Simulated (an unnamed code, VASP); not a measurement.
# Cross-check of TiFe between VASP and the unnamed code

Aim: how closely do two programs agree when they are given the same cell, functional and k mesh? The cell is a member of a volume series, scaled by 1.015 from a relaxed one, so a pressure remains. Other levels of theory on this material are compared in a session of their own.

Method: plane waves, with VASP 6.6.1 beside it; single point at PBEsol, in the unnamed code.

## (1) The structure

It takes space group Pm-3m (No. 221, cubic). The conventional cell has a = 2.927 Å, b = 2.927 Å, c = 2.927 Å, α = 90.00°, β = 90.00°, γ = 90.00°. Nearest to Fe lie 8 Ti at 2.53 Å. Nearest to Ti lie 8 Fe at 2.53 Å. Farther neighbours are not listed.

## (2) the unnamed code: single point, PBEsol, volume scaled by 1.015

The unnamed code runs on its default PAW (the set named soft_2) files.

A single point gives forces, pressure and levels at one fixed geometry, so differences don't come from the geometry; what else differs is listed under the comparison.

Input file input.yaml:

```yaml
crystal:
  lattice:
    - [2.92692214, 0.0, 0.0]
    - [0.0, 2.92692214, 0.0]
    - [0.0, 0.0, 2.92692214]
  atoms:
    - { symbol: Fe, position: [0.0, 0.0, 0.0], spin: 3.0 }
    - { symbol: Ti, position: [0.5, 0.5, 0.5], spin: 1.0 }
hamiltonian:
  xc: pbesol
  pseudopotentials: { kind: paw }
magnetization:
  spin_polarized: true
kpoints:
  mp_grid: { grid: [16, 16, 16] }
scf:
  occupations: { method: methfessel_paxton, width: 0.15 }
  n_extra_bands: 8
output:
  forces: true
  stress: true
  eigenvalues: true
```

The run is started by

```
> dft run input.yaml --threads 2 --pin off --max-ram 4608MiB --backend cpu --events-out ev --progress --plain --runs-dir out
```

Numbers of over 12 decimals in the logs are rounded to 6 here.

The log of the run:

```text
scf.n_extra_bands = 8 over 14 filled bands (N_el = 28.0): the run solves 22 bands
Engine: dft, aarch64-unknown-linux-gnu
Pseudopotentials: kind: paw
Pseudopotential: Fe, paw, valence charge 16, recommended cutoff 420 eV (normal), Fe.paw
Pseudopotential: Ti, paw, valence charge 12, recommended cutoff 420 eV (normal), Ti.paw
Functional definition: PBEsol
  exchange = pbesol_x
  correlation = pbesol_c
Crystal: 2 atoms, lattice volume = 25.075 Å³
Basis set: ecut = 420 eV, 461 PW (Γ), exchange–correlation on 40×40×40 points (8 copies of the dense FFT grid, shifted against one another)
Bands: 22, of which v1, the nominal top of the filled ones, is band 14 counted from 1 (13 counted from 0)
Symmetry: 48 space group operations
Space group: Pm-3m (ITA 221), of the structure as read, at distance tolerance 2.9e-5 Å
Magnetic group: BNS 221.92 (UNI 1594), of the structure as read, at distance tolerance 2.9e-5 Å
k-points: 165 of 4096
Non-local potential: Fe, projectors of the file, l = 0: 3, l = 1: 2, l = 2: 3, l = 3: 1
Non-local potential: Ti, projectors of the file, l = 0: 3, l = 1: 2, l = 2: 3, l = 3: 1
PAW form: soft (Blöchl's): semilocal exchange-correlation on the pseudo side does not see the compensation charge
PAW frozen core: Fe, regenerated for the run's functional, and the local potential with it (the file was generated under x = pbe(κ = 0.804, μ = 0.219515), c = pbe(β = 0.066725))
PAW frozen core: Ti, regenerated for the run's functional, and the local potential with it (the file was generated under x = pbe(κ = 0.804, μ = 0.219515), c = pbe(β = 0.066725))
PAW one-centre angular grid: Fe, 590 points (default); XC on 64 Gauss nodes
PAW one-centre angular grid: Ti, 590 points (default); XC on 64 Gauss nodes
Initial density: superposition of atomic densities (chi_scale 0.1, normalization cell)
Starting moments: Σ|m| = 4 μB on 2 of 2 sites
Initial wavefunctions: pseudopotential atomic-orbital guess
Functional: x = pbesol(κ = 0.804, μ = 0.123457), c = pbesol(β = 0.046)
SCF iter   1: F=—  HF=-6925.704030 eV  |F-HF|=—  |Δ(HF+E_count)|=         —  Δρ=2.81e-1 (↑2.81e-1 ↓1.63e-1)  dr2=3.48e0  dr2_m=1.09e1  M=0.045 μB ∫|m|=0.285 μB  β_m=0.30  ethr=3.10e-3  ⟨swp⟩=4.6  Hψ=26460  notcnv=0
Mixer restart at iter 1: flushing history
preconditioner: auto → none  [metal: Δε(μ)=0.030 eV  Ē_g=7.694 eV  σ=0.150 eV  W_gap=0.11  n_scr=6 (ndim 8)  ℏωp=25.7 eV  f_vac=0.000  D(μ)=0.48/eV (n_scr^D=0)  sad-step TF]
SCF iter   2: F=—  HF=-6923.632260 eV  |F-HF|=—  |Δ(HF+E_count)|=    2.07e0  Δρ=1.69e-1 (↑1.69e-1 ↓1.46e-1)  dr2=8.79e-1  dr2_m=5.45e0  M=0.041 μB ∫|m|=0.255 μB  β_m=0.59  ethr=3.10e-3  ⟨swp⟩=2.4  Hψ=14011  notcnv=0  defer=720
SCF iter   3: F=—  HF=-6925.674568 eV  |F-HF|=—  |Δ(HF+E_count)|=    2.04e0  Δρ=1.58e-1 (↑1.58e-1 ↓1.05e-1)  dr2=1.49e1  dr2_m=2.04e-1  M=0.013 μB ∫|m|=0.138 μB  β_m=0.42  ethr=3.10e-3  ⟨swp⟩=3.8  Hψ=17755  notcnv=0  defer=716
SCF iter   4: F=—  HF=-6923.601583 eV  |F-HF|=—  |Δ(HF+E_count)|=    2.07e0  Δρ=1.36e-2 (↑3.55e-3 ↓1.36e-2)  dr2=2.10e-2  dr2_m=1.41e-2  M=0.004 μB ∫|m|=0.106 μB  β_m=0.48  ethr=3.10e-3  ⟨swp⟩=3.2  Hψ=17940  notcnv=0  defer=779
SCF iter   5: F=—  HF=-6923.675439 eV  |F-HF|=—  |Δ(HF+E_count)|=   7.39e-2  Δρ=7.69e-3 (↑5.14e-3 ↓7.69e-3)  dr2=3.03e-2  dr2_m=1.03e-3  M=0.002 μB ∫|m|=0.078 μB  β_m=0.74  ethr=7.51e-5  ⟨swp⟩=2.1  Hψ=13561  notcnv=0  defer=722
SCF iter   6: F=—  HF=-6923.698311 eV  |F-HF|=—  |Δ(HF+E_count)|=   2.29e-2  Δρ=2.84e-3 (↑4.85e-4 ↓2.84e-3)  dr2=1.48e-3  dr2_m=5.41e-4  M=0.001 μB ∫|m|=0.035 μB  β_m=0.85  ethr=7.51e-5  ⟨swp⟩=2.0  Hψ=11039  notcnv=0  defer=722
SCF iter   7: F=—  HF=-6923.698230 eV  |F-HF|=—  |Δ(HF+E_count)|=   8.11e-5  Δρ=1.83e-3 (↑1.83e-3 ↓1.01e-3)  dr2=1.47e-3  dr2_m=5.34e-5  M=0.001 μB ∫|m|=0.016 μB  β_m=0.87  ethr=5.29e-6  ⟨swp⟩=2.0  Hψ=10905  notcnv=0  defer=722
SCF iter   8: F=—  HF=-6923.698228 eV  |F-HF|=—  |Δ(HF+E_count)|=   1.98e-6  Δρ=9.39e-4 (↑9.39e-4 ↓1.22e-4)  dr2=1.88e-4  dr2_m=5.69e-5  M=0.000 μB ∫|m|=0.011 μB  β_m=0.93  ethr=5.27e-6  ⟨swp⟩=1.9  Hψ=8478  notcnv=0  defer=722
SCF iter   9: F=—  HF=-6923.698229 eV  |F-HF|=—  |Δ(HF+E_count)|=   1.77e-6  Δρ=2.71e-4 (↑2.71e-4 ↓1.01e-4)  dr2=8.71e-6  dr2_m=7.74e-6  M=0.000 μB ∫|m|=0.004 μB  β_m=0.91  ethr=6.72e-7  ⟨swp⟩=1.6  Hψ=8074  notcnv=0  defer=722
SCF iter  10: F=—  HF=-6923.695247 eV  |F-HF|=—  |Δ(HF+E_count)|=         —  Δρ=3.19e-4 (↑3.19e-4 ↓2.96e-4)  dr2=8.89e-5  dr2_m=3.44e-8  M=0.000 μB ∫|m|=0.001 μB  β_m=0.91  ethr=3.11e-8  ⟨swp⟩=1.5  Hψ=8247  notcnv=0  defer=722
Mixer restart at iter 10: flushing history
iteration 10: the input's own smearing fills from here on; a Gaussian of 0.15 eV has filled iterations ahead of it
SCF iter  11: F=—  HF=-6923.696279 eV  |F-HF|=—  |Δ(HF+E_count)|=   1.03e-3  S|Δr|=    0.00e0  Δρ=4.21e-3 (↑4.20e-3 ↓4.21e-3)  dr2=1.89e-2  dr2_m=1.63e-8  M=0.000 μB ∫|m|=0.001 μB  β_m=0.48  ethr=3.11e-8  ⟨swp⟩=3.0  Hψ=13283  notcnv=0  defer=722  recentre
SCF iter  12: F=—  HF=-6923.695242 eV  |F-HF|=—  |Δ(HF+E_count)|=   1.04e-3  S|Δr|=    0.00e0  Δρ=1.23e-4 (↑1.23e-4 ↓1.03e-4)  dr2=1.18e-5  dr2_m=2.60e-8  M=0.000 μB ∫|m|=0.001 μB  β_m=0.56  ethr=3.11e-8  ⟨swp⟩=2.8  Hψ=13528  notcnv=0  defer=722
SCF iter  13: F=—  HF=-6923.695242 eV  |F-HF|=—  |Δ(HF+E_count)|=   6.60e-7  S|Δr|=    0.00e0  Δρ=1.73e-5 (↑1.73e-5 ↓1.56e-5)  dr2=1.62e-7  dr2_m=1.66e-8  M=0.000 μB ∫|m|=0.001 μB  β_m=0.48  ethr=3.11e-8  ⟨swp⟩=1.0  Hψ=6824  notcnv=0  defer=722
SCF iter  14: F=—  HF=-6923.695242 eV  |F-HF|=—  |Δ(HF+E_count)|=   4.60e-8  S|Δr|=    0.00e0  Δρ=9.64e-6 (↑5.79e-6 ↓9.64e-6)  dr2=6.06e-9  dr2_m=1.35e-8  M=0.000 μB ∫|m|=0.001 μB  β_m=0.74  ethr=3.57e-10  ⟨swp⟩=8.5  Hψ=29791  notcnv=0
SCF iter  15: F=—  HF=-6923.695242 eV  |F-HF|=—  |Δ(HF+E_count)|=   1.07e-8  S|Δr|=    0.00e0  Δρ=8.86e-6 (↑8.86e-6 ↓1.01e-6)  dr2=2.45e-8  dr2_m=3.72e-9  M=0.000 μB ∫|m|=0.000 μB  β_m=0.74  ethr=2.16e-11  ⟨swp⟩=3.0  Hψ=14851  notcnv=0
SCF iter  16: F=-6923.695242 eV  HF=-6923.695242 eV  |F-HF|=9.40e-10  |Δ(HF+E_count)|=   2.30e-9  S|Δr|=    0.00e0  Δρ=1.25e-6 (↑1.25e-6 ↓7.28e-7)  dr2=9.64e-10  dr2_m=1.93e-11  M=0.000 μB ∫|m|=0.000 μB  ethr=2.16e-11  ⟨swp⟩=3.0  Hψ=15244  notcnv=0
SCF 1 converged in 16 iterations: F = -6923.695242 eV  dr2 = 9.64e-10
  greatest PAW one-centre occupation: 1.000 electrons in one spin orbital (limit 2), on the Fe atom at site 0 (counted from 0), in its partial waves of l = 0
WARN: the starting moments were not kept: the SCF closed with an absolute magnetisation of 1.9e-5 μB, where they sum to 4 μB in size (2 sites). That is at most 0.1 of that sum. Measured as dr2_m measures the in/out step, that magnetisation stands 2.2e-10 eV from none, at or under the dr2_threshold of 1.0e-7 eV: it is no larger than a step whose dr2_m would equal this threshold. The system may hold no moment; this SCF [...]
this state was not tested for a lower state beside it, because cold or Methfessel-Paxton smearing, or corrected tetrahedra, fill the levels in a way that the test cannot read (fill_not_monotonic; see scf.lower_state_search)
SCF converged after 16 iterations
Magnetization: 0.0000 μB (14.0000 up, 14.0000 down)
Absolute magnetization: 0.0000 μB (∫|ρ↑−ρ↓|, with the PAW one-centre terms)
Spin contamination: 0.0000 ħ² per cell (⟨S²⟩ above its minimum at these occupations)
Per-site moments (μB) at R_I (Å): [(1.0193855724467364e-5, 1.045600), (-6.460295050610466e-6, 1.045600)]
Free energy (F): -6923.695242 eV
Harris-Foulkes:  -6923.695242 eV  (|F-HF|=9.40e-10)
Internal energy: -6923.696175 eV  (E = F + TS)
E sigma→0 (E₀):  -6923.695475 eV
Entropy (-TS):   0.000933 eV (0.467 meV/atom)
Fermi energy:    17.900935 eV
--- Per-component energies (eV) ---
  E_band       = -327.736405
  E_kinetic    = 631.597017
  E_local      = -2874.772213  (includes V_loc(G=0)·N_el)
  E_nonlocal   = 223.450496
  E_hartree    = 1217.519361
  E_xc         = -216.733460
  E_vxc        = -276.818891  (∫ρ·V_xc dr)
  E_paw        = -2355.835454  (= ΣΔE_a)
  E_vpaw       = -466.233926  (= ΣTr[D̂ρ^β])
  E_aug_tail   = 0.000999  (compensation charges beyond the density's cutoff)
  E_ewald      = -3549.241507
  E_core_change = 0.318586  (= ΣΔE_core)
  E_smearing   = 0.000933  (= −TS)
  E_closure    = 0.000000  (closes the sum)
  Σ components = -6923.695242   (vs F -6923.695242, Δ=0.00e0)
--- Forces (eV/Å), atoms counted from 1 ---
  atom   1  Fe     0.00000000     0.00000000     0.00000000
  atom   2  Ti     0.00000000     0.00000000     0.00000000
  max |Σ_I F_I| component: 6.31e-30 eV/Å
--- Stress (GPa, compression-positive) ---
       -2.298792      -0.000000       0.000000
       -0.000000      -2.298792      -0.000000
        0.000000      -0.000000      -2.298792
  P = ⅓ Tr σ = -2.2988 GPa (-22.988 kbar)
--- Band table (eV; the first three rows and the last of 330) ---
  k-point 0 ↑: bands = [... 10 lower, 13.9743, 16.8636, 16.8636, 16.8636, 19.2101, 19.2101, 21.2314, 21.2314, ... 4 higher]
  k-point 1 ↑: bands = [... 10 lower, 14.0188, 16.8573, 16.8573, 16.8821, 19.1585, 19.2300, 21.1035, 21.1035, ... 4 higher]
  k-point 2 ↑: bands = [... 10 lower, 14.1443, 16.8407, 16.8407, 16.9361, 19.0065, 19.2834, 20.7685, 20.7685, ... 4 higher]
  k-point 164 ↓: bands = [... 10 lower, 15.7147, 15.9014, 15.9014, 15.9014, 17.9730, 17.9730, 21.5479, 21.5479, ... 4 higher]
```

Wall time 17 s (2 threads of Arm Neoverse N1, shared host); peak memory 0.45 GiB; 32 s of CPU time.

The run ends at a pressure of -2.30 GPa.

## (3) VASP: single point, PBEsol, volume scaled by 1.015

The same cell, functional, mesh and smearing now go to VASP, with its own data sets and cutoff.

Lines of VASP's logs that name or quote its potential files are left out.

The input asks for a relaxation, which ended at its first step since no free force or stress exceeded the threshold; so it serves as a single point.

Input file INCAR:

```
SYSTEM = TiFe
PREC = Accurate
ENCUT = 450
EDIFF = 1E-06
NELM = 100
ISMEAR = 1
SIGMA = 0.15
LREAL = .FALSE.
ALGO = Normal
GGA = PS
NBANDS = 20
ISPIN = 2
MAGMOM = 3 1
LASPH = .TRUE.
LMAXMIX = 4
LORBIT = 11
LWAVE = .FALSE.
LCHARG = .FALSE.
KPAR = 4
IBRION = 2
NSW = 30
ISIF = 4
EDIFFG = -0.01
```

Input file POSCAR:

```
TiFe
1.0
    2.9269221376      0.0000000000      0.0000000000
    0.0000000000      2.9269221376      0.0000000000
    0.0000000000      0.0000000000      2.9269221376
Fe Ti
1 1
Direct
    0.0000000000      0.0000000000      0.0000000000
    0.5000000000      0.5000000000      0.5000000000
```

Input file KPOINTS:

```
Automatic mesh
0
Gamma
16 16 16
0 0 0
```

The projector-augmented-wave data sets are Fe and Ti_sv (PBE family, release 64).

The run is started by

```
> mpirun -np 4 vasp_std
```

The log of the run:

```text
[banner, memory and clock lines left out]
running    4 mpi-ranks, on    1 nodes
 distrk:  each k-point on    1 cores,    4 groups
 distr:  one band on    1 cores,    1 groups

 POSCAR found type information on POSCAR FeTi
 POSCAR found :  2 types and       2 ions
|                                                                             |
|               ----> ADVICE to this user running VASP <----                  |
|                                                                             |
|     You enforced a specific xc type in the INCAR file but a different       |
|     [... a line on the potential file left out ...]
|     I HOPE YOU KNOW WHAT YOU ARE DOING!                                     |
|                                                                             |

 LDA part: xc-table for (Slater+PW92), standard interpolation
 POSCAR, INCAR and KPOINTS ok, starting setup
 FFT: planning ... GRIDC
 FFT: planning ... GRID_SOFT
 FFT: planning ... GRID
 WAVECAR not read
 entering main loop
       N       E                     dE             d eps       ncg     rms          rms(c)
DAV:   1     0.157121218220E+03    0.15712E+03   -0.90951E+03 13896   0.119E+03
DAV:   2    -0.594990312905E+01   -0.16307E+03   -0.15535E+03 13296   0.301E+02
DAV:   3    -0.190750835447E+02   -0.13125E+02   -0.12783E+02 20192   0.824E+01
DAV:   4    -0.195882607468E+02   -0.51318E+00   -0.51016E+00 15700   0.131E+01
DAV:   5    -0.196017279503E+02   -0.13467E-01   -0.13464E-01 15732   0.215E+00    0.200E+01
DAV:   6    -0.209884866092E+02   -0.13868E+01   -0.18311E+01 14808   0.540E+01    0.173E+01
DAV:   7    -0.192218314331E+02    0.17667E+01   -0.22572E+01 16912   0.437E+01    0.134E+01
DAV:   8    -0.182358356674E+02    0.98600E+00   -0.45746E+00 17060   0.186E+01    0.329E+00
DAV:   9    -0.182111301916E+02    0.24705E-01   -0.12207E-01 17596   0.314E+00    0.208E+00
DAV:  10    -0.182174977677E+02   -0.63676E-02   -0.95679E-02 17892   0.262E+00    0.102E+00
DAV:  11    -0.182159095871E+02    0.15882E-02   -0.11227E-02 16504   0.105E+00    0.272E-01
DAV:  12    -0.182161949833E+02   -0.28540E-03   -0.14621E-03 16892   0.330E-01    0.125E-01
DAV:  13    -0.182160815202E+02    0.11346E-03   -0.20231E-04 18468   0.107E-01    0.551E-02
DAV:  14    -0.182160639003E+02    0.17620E-04   -0.18757E-05 17580   0.333E-02    0.214E-02
DAV:  15    -0.182160623784E+02    0.15219E-05   -0.57547E-06 13800   0.196E-02    0.134E-02
DAV:  16    -0.182160618212E+02    0.55724E-06   -0.10671E-06  8292   0.909E-03
   1 F= -.18216062E+02 E0= -.18216416E+02  d E =-.182161E+02  mag=     0.0000
 curvature:   0.00 expect dE= 0.000E+00 dE for cont linesearch  0.000E+00
 trial: gam= 0.00000 g(F)=  0.000E+00 g(S)=  0.151E-32 ort = 0.000E+00 (trialstep = 0.100E+01)
 search vector abs. value=  0.100E-09
 reached required accuracy - stopping structural energy minimisation
```

(Part 1 of 2 ends here.)

[Lines on the potential files, build, host, timing and source positions are cut from VASP's logs without a mark.]

[Logs are printed without paths, hosts, clocks, repeated set-up lines and the standing remarks that a program may print on its own settings, such as how far it seeks lower states.]

[Hosts, paths, dates, database ids (printed as entryN), source tags and the programs' standing remarks are cut or masked in the printed files.]
